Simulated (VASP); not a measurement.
# Rb2ScTlBr6 (P1) in VASP: single point with PBEsol

Aim: the single point of Rb2ScTlBr6 with PBEsol.

Program: VASP 6.6.1. These are calculated values, not measurements. Logs are shortened: lines on timing, memory, paths and dates and some standing lists are left out, and cuts for length are marked.

### Step 1. The cell of the first run

The typed cell holds 20 atoms: a = 14.772 Å, b = 14.772 Å, c = 14.772 Å, α = 33.56°, β = 33.56°, γ = 33.56°.

### Step 2. Single point, PBEsol

File INCAR:

```
ALGO = Normal
EDIFF = 1E-7
ENCUT = 520
GGA = PS
ISIF = 2
ISMEAR = -1
LASPH = True
LCHARG = True
LELF = True
LREAL = Auto
LVHAR = True
LWAVE = False
NBANDS = 100
NELM = 100
PREC = Accurate
SIGMA = 0.24
```

File KPOINTS:

```
k-points
0
Gamma
  2 2 2
```

File POSCAR:

```
Rb2ScTlBr6
1.0
   12.0616650000      6.0308320000      6.0308320000
    6.0308320000     12.0616650000      6.0308320000
    6.0308320000      6.0308320000     12.0616650000
Rb Sc Tl Br
4 2 2 12
Direct
    0.4431850904      0.2807199716      0.3502460222
    0.1340610981      0.0012602065      0.2434489721
    1.0208250959      0.8841938876      0.7974562843
    0.6575875127      0.6966202632      0.5340556557
    0.0630261210     -0.0625949996      0.0422827179
    0.5159528353      0.5513210838      0.4759749417
    0.2080185592      0.2484773151      0.3103758953
    0.6718144186      0.8140004151      0.7767750435
    0.8589610093      0.3388172746      0.4044301012
    0.4721902283      0.4096449713      0.7634435262
    0.6621639530      0.0985104743      0.1165842628
    0.4617273298      0.8128231071      0.3951693601
    0.1587965080      0.6262443714      0.0983073517
    0.0634241116      0.1727954041      0.6649164759
    0.3930137880      0.8633799878      0.8315435897
    0.9795579692      0.7676469446      0.3564433845
    0.1444038271      0.6937309267      0.6248681344
    0.8829212358      0.3151555557      0.9025370998
    0.6987551046      0.1927719344      0.4824168309
    0.6185754700      0.6765939892      0.1343140089
```

Potentials or basis: VASP PAW PBE potentials, release 64 (Rb_sv, Sc_sv, Tl_d, Br).

Command:

```sh
> cat potpaw_PBE.64/Rb_sv/POTCAR potpaw_PBE.64/Sc_sv/POTCAR potpaw_PBE.64/Tl_d/POTCAR potpaw_PBE.64/Br/POTCAR > POTCAR
> mpirun -np 1 vasp_std > vasp.out
```

OUTCAR:

```text
EDIFF = 1E-7
   ENCUT = 520
   GGA = PS
   ISIF = 2
   ISMEAR = -1
   LASPH = True
   LREAL = Auto
   NELM = 100
   PREC = Accurate

 ion  position               nearest neighbor table
   1  0.443  0.281  0.350-  11 3.46  18 3.81  14 3.84  15 3.86  13 4.03  16 4.07   7 4.39   4 4.65
                             8 4.79
   2  0.134  0.001  0.243-  17 3.17  19 3.21  20 3.64   9 4.11  16 4.13   6 4.42   8 4.67   8 4.71
                             3 5.58
   3  0.021  0.884  0.797-  14 3.30  13 3.51  12 3.65  17 3.66   7 3.93  11 3.95   9 3.99  10 4.03
                             4 4.98   2 5.58   4 5.66
   4  0.658  0.697  0.534-  12 3.36  11 3.50  16 3.68  15 3.75  13 4.03  14 4.08  10 4.11   5 4.61
                             1 4.65   7 4.78   7 4.79   3 4.98   3 5.66
   5  0.063  0.937  0.042-  16 2.36  15 2.48  18 2.77  13 2.93   4 4.61
   6  0.516  0.551  0.476-  10 2.39  12 2.40   9 2.60  20 2.75  17 2.78   2 4.42
   7  0.208  0.248  0.310-  14 2.97  13 3.06   9 3.16  12 3.35  11 3.45   3 3.93   1 4.39   4 4.78
                             4 4.79
   8  0.672  0.814  0.777-  15 2.93  20 3.24  19 3.26   2 4.67   2 4.71   1 4.79
   9  0.859  0.339  0.404-   6 2.60   7 3.16   3 3.99   2 4.11
  10  0.472  0.410  0.763-   6 2.39   3 4.03   4 4.11
  11  0.662  0.099  0.117-   7 3.45   1 3.46   4 3.50   3 3.95
  12  0.462  0.813  0.395-   6 2.40   7 3.35   4 3.36   3 3.65
  13  0.159  0.626  0.098-   5 2.93   7 3.06   3 3.51   1 4.03   4 4.03
  14  0.063  0.173  0.665-   7 2.97   3 3.30   1 3.84   4 4.08
  15  0.393  0.863  0.832-   5 2.48   8 2.93   4 3.75   1 3.86
  16  0.980  0.768  0.356-   5 2.36   4 3.68   1 4.07   2 4.13
  17  0.144  0.694  0.625-   6 2.78   2 3.17   3 3.66
  18  0.883  0.315  0.903-   5 2.77   1 3.81
  19  0.699  0.193  0.482-   2 3.21   8 3.26
  20  0.619  0.677  0.134-   6 2.75   8 3.24   2 3.64

  LATTYP: Found a trigonal (rhomboedric) cell.
 ALAT       =    14.7724619409
 COS(alpha) =     0.8333332965

  Lattice vectors:

 A1 = (  12.0616650000,   6.0308320000,   6.0308320000)
 A2 = (   6.0308320000,  12.0616650000,   6.0308320000)
 A3 = (   6.0308320000,   6.0308320000,  12.0616650000)

Analysis of symmetry for initial positions (statically):
=====================================================================
 Subroutine PRICEL returns:
 Original cell was already a primitive cell.

 Routine SETGRP: Setting up the symmetry group for a
 trigonal (rhombohedral) supercell.

 Subroutine GETGRP returns: Found  1 space group operations
 (whereof  1 operations were pure point group operations)
 out of a pool of 12 trial point group operations.

The static configuration has the point symmetry C_1 .

Analysis of symmetry for dynamics (positions and initial velocities):
=====================================================================
 Subroutine PRICEL returns:
 Original cell was already a primitive cell.

 Routine SETGRP: Setting up the symmetry group for a
 trigonal (rhombohedral) supercell.

 Subroutine GETGRP returns: Found  1 space group operations
 (whereof  1 operations were pure point group operations)
 out of a pool of 12 trial point group operations.

The dynamic configuration has the point symmetry C_1 .

 Subroutine INISYM returns: Found  1 space group operations
 (whereof  1 operations are pure point group operations),
 and found     1 'primitive' translations

----------------------------------------------------------------------------------------

                                     Primitive cell

  volume of cell :     877.3883

  direct lattice vectors                    reciprocal lattice vectors
    12.061665000  6.030832000  6.030832000     0.124360932 -0.041453642 -0.041453642
     6.030832000 12.061665000  6.030832000    -0.041453642  0.124360932 -0.041453642
     6.030832000  6.030832000 12.061665000    -0.041453642 -0.041453642  0.124360932

  length of vectors
    14.772461941 14.772461941 14.772461941     0.137486182  0.137486182  0.137486182

  position of ions in fractional coordinates (direct lattice)
     0.443185090  0.280719972  0.350246022
     0.134061098  0.001260206  0.243448972
     0.020825096  0.884193888  0.797456284
     0.657587513  0.696620263  0.534055656
     0.063026121  0.937405000  0.042282718
     0.515952835  0.551321084  0.475974942
[... 12 lines left out ...]
     0.698755105  0.192771934  0.482416831
     0.618575470  0.676593989  0.134314009

  ion indices of the primitive-cell ions
   primitive index   ion index
                 1           1
                 2           2
                 3           3
                 4           4
                 5           5
                 6           6
[... 12 lines left out ...]
                19          19
                20          20

----------------------------------------------------------------------------------------

 KPOINTS: k-points

Automatic generation of k-mesh.
 Grid dimensions read from file:
 generate k-points for:    2    2    2

 Generating k-lattice:

  Cartesian coordinates                     Fractional coordinates (reciprocal lattice)
     0.062180466 -0.020726821 -0.020726821     0.500000000 -0.000000000  0.000000000
    -0.020726821  0.062180466 -0.020726821    -0.000000000  0.500000000  0.000000000
    -0.020726821 -0.020726821  0.062180466     0.000000000  0.000000000  0.500000000

  Length of vectors
     0.068743091  0.068743091  0.068743091

  Shift w.r.t. Gamma in fractional coordinates (k-lattice)
     0.000000000  0.000000000  0.000000000

 Subroutine IBZKPT returns following result:
 ===========================================

 Found      8 irreducible k-points:

 Following reciprocal coordinates:
            Coordinates               Weight
  0.000000  0.000000  0.000000      1.000000
  0.500000  0.000000  0.000000      1.000000
  0.000000  0.500000  0.000000      1.000000
  0.000000  0.000000  0.500000      1.000000
  0.500000  0.500000  0.000000      1.000000
  0.500000  0.000000  0.500000      1.000000
  0.000000  0.500000  0.500000      1.000000
  0.500000  0.500000  0.500000      1.000000
   k-points           NKPTS =      8   k-points in BZ     NKDIM =      8   number of bands    NBANDS=    100
   number of dos      NEDOS =    301   number of ions     NIONS =     20
   total plane-waves  NPLWV = ******
   dimension x,y,z NGX =   112 NGY =  112 NGZ =  112
   dimension x,y,z NGXF=   224 NGYF=  224 NGZF=  224
   ions per type =               4   2   2  12
   NGX,Y,Z   is equivalent  to a cutoff of  12.60, 12.60, 12.60 a.u.
   NGXF,Y,Z  is equivalent  to a cutoff of  25.21, 25.21, 25.21 a.u.
 SYSTEM =  unknown system
   PREC   = accura    normal or accurate (medium, high low for compatibility)
   ISTART =      0    job   : 0-new  1-cont  2-samecut
   ICHARG =      2    charge: 1-file 2-atom 10-const
   ISPIN  =      1    spin polarized calculation?
   LNONCOLLINEAR =      F non collinear calculations
   LSORBIT =      F    spin-orbit coupling
   LASPH  =      T    aspherical Exc in radial PAW
   ENCUT  =  520.0 eV  38.22 Ry    6.18 a.u.  27.47 27.47 27.47*2*pi/ulx,y,z
   NELM   =    100;   NELMIN=  2; NELMDL= -5     # of ELM steps
   EDIFF  = 0.1E-06   stopping-criterion for ELM
   LREAL  =      T    real-space projection
   EDIFFG = 0.1E-05   stopping-criterion for IOM
   NSW    =      0    number of steps for IOM
   IBRION =     -1    ionic relax: 0-MD 1-quasi-New 2-CG
   NFREE  =      0    steps in history (QN), initial steepest desc. (CG)
   ISIF   =      2    stress and relaxation
   ISYM   =      2    0-nonsym 1-usesym 2-fastsym
   POTIM  = 0.5000    time-step for ionic-motion
   TEBEG  =    0.0;   TEEND  =   0.0 temperature during run
   PSTRESS=    0.0 pullay stress
   NELECT =     168.0000    total number of electrons
   NUPDOWN=      -1.0000    fix difference up-down
   EMIN   =  10.00;   EMAX   =-10.00  energy-range for DOS
   EFERMI =   0.00;   METHOD = LEGACY
   ISMEAR =    -1;   SIGMA  =   0.24  broadening in eV -4-tet -1-fermi 0-gaus
   EFERMI_NEDOS =   21; number of points for ismear=-14 and -15
   IALGO  =     38    algorithm
   IMIX   =      4    mixing-type and parameters
     AMIX     =   0.40;   BMIX     =  1.00
     AMIX_MAG =   1.60;   BMIX_MAG =  1.00
  volume/ion in A,a.u.               =      43.87       296.05
  Fermi-wavevector in a.u.,A,eV,Ry     =   0.943584  1.783116 12.113962  0.890351
  Thomas-Fermi vector in A             =   2.071306
   LORBIT       =      0    0 simple, 1 ext, 2 COOP (PROOUT), +10 PAW based schemes
   GGA     = PS    functional components
   LHFCALC =     F    Hartree Fock is set to
   AEXX    =    0.0000 exact exchange contribution
   IVDW    =     0    specifies the selected vdW correction
   LEPSILON=     F    determine dielectric tensor
   LRPA    =     F    only Hartree local field effects (RPA)
 non-spin polarized calculation
  energy-cutoff  :      520.00
  volume of cell :      877.39
 maximum number of plane-waves:     23632
 NGX is ok and might be reduce to   112
   NGX = 55   NGY = 55   NGZ = 55

 number of electron     167.9999999 magnetization

 Free energy of the ion-electron system (eV)
  ---------------------------------------------------
  ext. energy  EPLUGINS =         0.00000000
  ---------------------------------------------------
  free energy    TOTEN  =       -71.73492154 eV

  energy without entropy =      -71.50622899  energy(sigma->0) =      -71.62057526

 E-fermi :   0.1040     XC(G=0):  -6.9218

 val. band max:       -0.7829006971   @ k =   0.0000   0.0000   0.5000
 cond. band min:       1.0524636555   @ k =   0.5000   0.5000   0.5000
 fundamental gap:      1.8353643526
 Fermi energy:         0.1039655821

 k-point     1 :       0.0000    0.0000    0.0000
  band No.  band energies     occupation
      1     -50.7589      2.00000
      2     -49.5108      2.00000
      3     -29.5187      2.00000
      4     -29.5064      2.00000
      5     -29.3924      2.00000
      6     -28.3281      2.00000
[... 88 lines left out ...]
     95       2.8092      0.00003
     96       2.9176      0.00002

 k-point     2 :       0.5000    0.0000    0.0000
  band No.  band energies     occupation
      1     -50.7589      2.00000
      2     -49.5108      2.00000
      3     -29.5187      2.00000
      4     -29.5064      2.00000
      5     -29.3924      2.00000
      6     -28.3281      2.00000
[... 682 lines left out ...]
     95       2.7399      0.00003
     96       2.9698      0.00001
 [bands above 96 left out]

------------------------ aborting loop because EDIFF is reached ----------------------------------------

  FORCE on cell =-STRESS in cart. coord.  units (eV):
  Direction    XX          YY          ZZ          XY          YZ          ZX
  --------------------------------------------------------------------------------------
  -------------------------------------------------------------------------------------
  Total       -3.1159771     -3.9006728      2.0283382      3.4210848     -0.6242750     -0.9005827
  in kB       -5.6900095     -7.1229232      3.7038988      6.2471593     -1.1399733     -1.6445320
  external PRESSURE =      -3.0363446 kB  Pullay stress =       0.0000000 kB

 VOLUME and BASIS-vectors are now :
 -----------------------------------------------------------------------------
  energy-cutoff  :      520.00
  volume of cell :      877.39
      direct lattice vectors                 reciprocal lattice vectors
    12.061665000  6.030832000  6.030832000     0.124360932 -0.041453642 -0.041453642
     6.030832000 12.061665000  6.030832000    -0.041453642  0.124360932 -0.041453642
     6.030832000  6.030832000 12.061665000    -0.041453642 -0.041453642  0.124360932

 POSITION                                       TOTAL-FORCE (eV/Angst)
 -----------------------------------------------------------------------------------
      9.15080      8.17100      8.59030        -0.044601      0.018149     -0.158715
      3.09280      2.29190      3.75250         0.141427      0.236118     -0.069403
     10.39293     15.59977     15.07667        -0.263490     -0.206618      0.008159
     15.35360     15.58900     14.60860         0.040211     -0.263426     -0.062028
      6.66853     11.94176      6.54343        -1.952318      0.569323     -2.704077
     12.41870     12.63200     12.17760        -0.760081     -1.333648     -1.269693
[... 12 lines left out ...]
     12.50010      9.44860     11.19540        -0.741961     -0.426508      0.182918
     12.35150     12.70140      9.43100        -0.328274      0.170282      0.025426
 -----------------------------------------------------------------------------------
    total drift:                               -0.000373      0.003472      0.000179

  FREE ENERGIE OF THE ION-ELECTRON SYSTEM (eV)
  ---------------------------------------------------
  free  energy   TOTEN  =       -71.7349215379 eV

  energy  without entropy=      -71.5062289916  energy(sigma->0) =      -71.62057526
```

Wall time 2 h (1 thread of Intel Xeon Platinum 8259CL at 2.50GHz (Skylake/Cascade Lake), shared host); peak memory 2.4 GiB.

What came out:

```yaml
Free_energy: -71.7349 eV
Pressure: -0.3 GPa
Largest_force: 3.383 eV/Å
Band_gap_on_the_k_mesh: 1.84 eV (least direct gap 1.85 eV)
```

Forces in eV/Å, atoms in the order of the input:
```
Rb  -0.045  0.018 -0.159
Rb   0.141  0.236 -0.069
Rb  -0.263 -0.207  0.008
Rb   0.040 -0.263 -0.062
Sc  -1.952  0.569 -2.704
Sc  -0.760 -1.334 -1.270
Tl   0.165 -0.096 -0.367
Tl   1.096  0.432  0.312
Br   0.725  0.049 -0.353
Br  -0.221 -0.404  1.860
Br   0.394 -0.117  0.579
Br   0.239  1.701 -0.257
Br   0.109  0.956  0.091
Br   0.380 -0.208  0.028
Br   0.021 -0.053 -0.162
Br   0.070 -0.075  1.549
Br   0.453 -0.276 -0.060
Br   0.478 -0.672  0.829
Br  -0.742 -0.427  0.183
Br  -0.328  0.170  0.025
```

Stress tensor (GPa, compression positive):
```
-0.57  0.62 -0.16
 0.62 -0.71 -0.11
-0.16 -0.11  0.37
```

Caveat: the k points lie up to 0.43 Å⁻¹ apart; the PAW data sets were made with another functional, which shifts forces and pressure a little; spin-orbit coupling is left out, which moves the levels of the heavy elements. A k mesh can miss the band edges.
